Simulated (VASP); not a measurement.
# TlIn (R-3m) in VASP: notebook, part 2 of 2

VASP 6.6.1.

### Step 3. Single point, r2SCAN

This run uses another cell than the first one, of 27.84 Å³/atom.

Contents of POSCAR:

```
TlIn
1.0
    1.7063950000      0.9851880000      5.5196717400
   -1.7063950000      0.9851880000      5.5196717400
    0.0000000000     -1.9703760000      5.5196717400
Tl In
1 1
Direct
    0.5000000000      0.5000000000      0.5000000000
    0.0000000000      0.0000000000      0.0000000000
```

Contents of INCAR.step1:

```
SYSTEM = TlIn
PREC     = Accurate       ! precision mode
ENCUT    = 520            ! plane-wave cutoff, eV
ISMEAR   = -1             ! smearing method
SIGMA    = 0.1            ! smearing width, eV
LREAL    = .FALSE.        ! projectors in reciprocal space
LASPH    = .TRUE.         ! aspherical terms in the spheres
NELM     = 60             ! most SCF steps
NBANDS   = 20             ! bands
GGA      = PE             ! functional
ALGO     = Normal         ! electronic algorithm
EDIFF    = 1E-4           ! SCF threshold, eV
LWAVE    = .TRUE.         ! write WAVECAR
LCHARG   = .FALSE.        ! write CHGCAR
```

Contents of INCAR.step2:

```
SYSTEM = TlIn
PREC     = Accurate       ! precision mode
ENCUT    = 520            ! plane-wave cutoff, eV
EDIFF    = 1E-6           ! SCF threshold, eV
ISMEAR   = -1             ! smearing method
SIGMA    = 0.1            ! smearing width, eV
LREAL    = .FALSE.        ! projectors in reciprocal space
LASPH    = .TRUE.         ! aspherical terms in the spheres
NELM     = 60             ! most SCF steps
ALGO     = Normal         ! electronic algorithm
ISIF     = 2              ! what is computed and relaxed
LWAVE    = .FALSE.        ! write WAVECAR
LCHARG   = .FALSE.        ! write CHGCAR
METAGGA  = R2SCAN         ! meta-GGA
LMIXTAU  = .TRUE.       
NBANDS   = 20             ! bands
ISTART   = 1
```

Contents of KPOINTS:

```
Automatic mesh
0
G
  12 12 12
  0 0 0
```

Potentials or basis: VASP PAW PBE potentials, release 64 (Tl_d, In_d).

Launch:

```console
> cat potpaw_PBE.64/Tl_d/POTCAR potpaw_PBE.64/In_d/POTCAR > POTCAR
> cp INCAR.step1 INCAR
> mpirun -np 1 vasp_std > vasp.out
> cp INCAR.step2 INCAR
> mpirun -np 1 vasp_std > vasp.out
```

OUTCAR:

```text
SYSTEM = TlIn
   PREC = Accurate
   ENCUT = 520
   EDIFF = 1E-6
   ISMEAR = -1
   LREAL = .FALSE.
   LASPH = .TRUE.
   NELM = 60
   ISIF = 2
   METAGGA = R2SCAN
   ISTART = 1

 ion  position               nearest neighbor table
   1  0.500  0.500  0.500-   2 3.39   2 3.39   2 3.39   2 3.39   2 3.39   2 3.39
   2  0.000  0.000  0.000-   1 3.39   1 3.39   1 3.39   1 3.39   1 3.39   1 3.39

  LATTYP: Found a trigonal (rhomboedric) cell.
 ALAT       =     5.8608152512
 COS(alpha) =     0.8304595568

  Lattice vectors:

 A1 = (   1.7063950000,   0.9851880000,   5.5196717400)
 A2 = (  -1.7063950000,   0.9851880000,   5.5196717400)
 A3 = (   0.0000000000,  -1.9703760000,   5.5196717400)

Analysis of symmetry for initial positions (statically):
=====================================================================
 Subroutine PRICEL returns:
 Original cell was already a primitive cell.

 Routine SETGRP: Setting up the symmetry group for a
 trigonal (rhombohedral) supercell.

 Subroutine GETGRP returns: Found 12 space group operations
 (whereof 12 operations were pure point group operations)
 out of a pool of 12 trial point group operations.

The static configuration has the point symmetry D_3d.

Analysis of symmetry for dynamics (positions and initial velocities):
=====================================================================
 Subroutine PRICEL returns:
 Original cell was already a primitive cell.

 Routine SETGRP: Setting up the symmetry group for a
 trigonal (rhombohedral) supercell.

 Subroutine GETGRP returns: Found 12 space group operations
 (whereof 12 operations were pure point group operations)
 out of a pool of 12 trial point group operations.

The dynamic configuration has the point symmetry D_3d.

 Subroutine INISYM returns: Found 12 space group operations
 (whereof 12 operations are pure point group operations),
 and found     1 'primitive' translations

----------------------------------------------------------------------------------------

                                     Primitive cell

  volume of cell :      55.6754

  direct lattice vectors                    reciprocal lattice vectors
     1.706395000  0.985188000  5.519671740     0.293015392  0.169172449  0.060390065
    -1.706395000  0.985188000  5.519671740    -0.293015392  0.169172449  0.060390065
     0.000000000 -1.970376000  5.519671740     0.000000000 -0.338344898  0.060390065

  length of vectors
     5.860815251  5.860815251  5.860815447     0.343692155  0.343692155  0.343692057

  position of ions in fractional coordinates (direct lattice)
     0.500000000  0.500000000  0.500000000
     0.000000000  0.000000000  0.000000000

  ion indices of the primitive-cell ions
   primitive index   ion index
                 1           1
                 2           2

----------------------------------------------------------------------------------------

 KPOINTS: Automatic mesh

Automatic generation of k-mesh.
 Grid dimensions read from file:
 generate k-points for:   12   12   12

 Generating k-lattice:

  Cartesian coordinates                     Fractional coordinates (reciprocal lattice)
     0.024417949  0.014097704  0.005032505     0.083333333 -0.000000000  0.000000000
    -0.024417949  0.014097704  0.005032505    -0.000000000  0.083333333  0.000000000
     0.000000000 -0.028195408  0.005032505     0.000000000  0.000000000  0.083333333

  Length of vectors
     0.028641013  0.028641013  0.028641005

  Shift w.r.t. Gamma in fractional coordinates (k-lattice)
     0.000000000  0.000000000  0.000000000

 Subroutine IBZKPT returns following result:
 ===========================================

 Found    189 irreducible k-points:

 Following reciprocal coordinates:
            Coordinates               Weight
  0.000000  0.000000  0.000000      1.000000
  0.083333  0.000000  0.000000      6.000000
  0.166667 -0.000000  0.000000      6.000000
  0.250000 -0.000000 -0.000000      6.000000
  0.333333  0.000000 -0.000000      6.000000
  0.416667 -0.000000 -0.000000      6.000000
[... 16 lines left out ...]
  0.500000  0.166667  0.000000     12.000000
 -0.416667  0.166667  0.000000     12.000000
 [... further k-points ...]
   k-points           NKPTS =    189   k-points in BZ     NKDIM =    189   number of bands    NBANDS=     20
   number of dos      NEDOS =    301   number of ions     NIONS =      2
   total plane-waves  NPLWV = 110592
   dimension x,y,z NGX =    48 NGY =   48 NGZ =   48
   dimension x,y,z NGXF=    96 NGYF=   96 NGZF=   96
   ions per type =               1   1
   NGX,Y,Z   is equivalent  to a cutoff of  13.62, 13.62, 13.62 a.u.
   NGXF,Y,Z  is equivalent  to a cutoff of  27.23, 27.23, 27.23 a.u.
 SYSTEM =  TlIn
   PREC   = accura    normal or accurate (medium, high low for compatibility)
   ISTART =      1    job   : 0-new  1-cont  2-samecut
   ICHARG =      0    charge: 1-file 2-atom 10-const
   ISPIN  =      1    spin polarized calculation?
   LNONCOLLINEAR =      F non collinear calculations
   LSORBIT =      F    spin-orbit coupling
   LASPH  =      T    aspherical Exc in radial PAW
   ENCUT  =  520.0 eV  38.22 Ry    6.18 a.u.  10.90 10.90 10.90*2*pi/ulx,y,z
   NELM   =     60;   NELMIN=  2; NELMDL=  0     # of ELM steps
   EDIFF  = 0.1E-05   stopping-criterion for ELM
   LREAL  =      F    real-space projection
   EDIFFG = 0.1E-04   stopping-criterion for IOM
   NSW    =      0    number of steps for IOM
   IBRION =     -1    ionic relax: 0-MD 1-quasi-New 2-CG
   NFREE  =      0    steps in history (QN), initial steepest desc. (CG)
   ISIF   =      2    stress and relaxation
   ISYM   =      2    0-nonsym 1-usesym 2-fastsym
   POTIM  = 0.5000    time-step for ionic-motion
   TEBEG  =    0.0;   TEEND  =   0.0 temperature during run
   PSTRESS=    0.0 pullay stress
   NELECT =      26.0000    total number of electrons
   NUPDOWN=      -1.0000    fix difference up-down
   EMIN   =  10.00;   EMAX   =-10.00  energy-range for DOS
   EFERMI =   0.00;   METHOD = LEGACY
   ISMEAR =    -1;   SIGMA  =   0.10  broadening in eV -4-tet -1-fermi 0-gaus
   EFERMI_NEDOS =   21; number of points for ismear=-14 and -15
   IALGO  =     38    algorithm
   IMIX   =      4    mixing-type and parameters
     AMIX     =   0.40;   BMIX     =  1.00
     AMIX_MAG =   1.60;   BMIX_MAG =  1.00
  volume/ion in A,a.u.               =      27.84       187.86
  Fermi-wavevector in a.u.,A,eV,Ry     =   1.270120  2.400179 21.948997  1.613206
  Thomas-Fermi vector in A             =   2.403125
   LORBIT       =      0    0 simple, 1 ext, 2 COOP (PROOUT), +10 PAW based schemes
   METAGGA = R2SCAN    functional components
   LHFCALC =     F    Hartree Fock is set to
   AEXX    =    0.0000 exact exchange contribution
   IVDW    =     0    specifies the selected vdW correction
   LEPSILON=     F    determine dielectric tensor
   LRPA    =     F    only Hartree local field effects (RPA)
 non-spin polarized calculation
  energy-cutoff  :      520.00
  volume of cell :       55.68
 maximum number of plane-waves:      1518
 NGX is ok and might be reduce to    48
   NGX = 21   NGY = 21   NGZ = 21

 number of electron      25.9999998 magnetization

 Free energy of the ion-electron system (eV)
  ---------------------------------------------------
  ext. energy  EPLUGINS =         0.00000000
  ---------------------------------------------------
  free energy    TOTEN  =       -75.70695992 eV

  energy without entropy =      -75.67686858  energy(sigma->0) =      -75.69191425

 E-fermi :   6.8009     XC(G=0): -10.8629

 val. band max:        6.7979625903   @ k =   0.3333   0.0000  -0.0000
 cond. band min:       6.8027237647   @ k =  -0.4167   0.0833   0.0833
 fundamental gap:      0.0047611744
 Fermi energy:         6.8009434711

 k-point     1 :       0.0000    0.0000    0.0000
  band No.  band energies     occupation
      1      -8.4069      2.00000
      2      -8.3248      2.00000
      3      -8.3248      2.00000
      4      -8.1967      2.00000
      5      -8.1967      2.00000
      6      -5.4772      2.00000
[... 12 lines left out ...]
     19      18.0475      0.00000
     20      18.6717      0.00000
[... 507 lines left out ...]
 k-point    24 :      -0.4167    0.1667    0.0000
  band No.  band energies     occupation
      1      -8.3752      2.00000
      2      -8.3369      2.00000
      3      -8.2563      2.00000
      4      -8.1941      2.00000
      5      -8.1143      2.00000
      6      -5.4467      2.00000
[... 12 lines left out ...]
     19      18.3506      0.00000
     20      18.9408      0.00000

 [... further k-points ...]

------------------------ aborting loop because EDIFF is reached ----------------------------------------

  FORCE on cell =-STRESS in cart. coord.  units (eV):
  Direction    XX          YY          ZZ          XY          YZ          ZX
  --------------------------------------------------------------------------------------
  -------------------------------------------------------------------------------------
  Total        0.1456001      0.1456002      0.2109378      0.0000000      0.0000000      0.0000000
  in kB        4.1899511      4.1899544      6.0701836      0.0000000      0.0000000      0.0000000
  external PRESSURE =       4.8166964 kB  Pullay stress =       0.0000000 kB

 VOLUME and BASIS-vectors are now :
 -----------------------------------------------------------------------------
  energy-cutoff  :      520.00
  volume of cell :       55.68
      direct lattice vectors                 reciprocal lattice vectors
     1.706395000  0.985188000  5.519671740     0.293015392  0.169172449  0.060390065
    -1.706395000  0.985188000  5.519671740    -0.293015392  0.169172449  0.060390065
     0.000000000 -1.970376000  5.519671740     0.000000000 -0.338344898  0.060390065

 POSITION                                       TOTAL-FORCE (eV/Angst)
 -----------------------------------------------------------------------------------
      0.00000      0.00000      8.27951         0.000000     -0.000000     -0.000000
      0.00000      0.00000      0.00000         0.000000      0.000000      0.000000
 -----------------------------------------------------------------------------------
    total drift:                                0.000000      0.000000     -0.000000

  FREE ENERGIE OF THE ION-ELECTRON SYSTEM (eV)
  ---------------------------------------------------
  free  energy   TOTEN  =       -75.7069599167 eV

  energy  without entropy=      -75.6768685782  energy(sigma->0) =      -75.69191425
```

Wall time 24 min (1 thread of AMD EPYC 9R45 (Zen 5), shared host); peak memory 0.47 GiB.

Results:

- Free energy: -75.7070 eV
- Pressure: 0.5 GPa
- Band gap on the k mesh: zero (bands 13 and 14 overlap by 5.54 eV)

Stress tensor (GPa, compression positive):
```
0.42 0.00 0.00
0.00 0.42 0.00
0.00 0.00 0.61
```

Levels at points of the mesh, in eV from the Fermi level:
```
           k point  band 11  band 12  band 13  band 14  band 15  band 16
(0.00, 0.00, 0.00)   -10.18    -4.83    -3.15     8.42     8.42    10.69
(0.50, 0.00, 0.00)    -5.53    -4.47    -0.79    -0.38     3.28     3.32
(0.50, 0.50, 0.00)    -5.31    -3.20    -2.64    -2.08     4.10     4.27
(0.50, 0.50, 0.50)    -9.14    -8.16     3.28     3.45     9.31     9.31
```

Caveat: the PAW data sets were made with another functional, which shifts forces and pressure a little; spin-orbit coupling is left out, which moves the levels of the heavy elements.
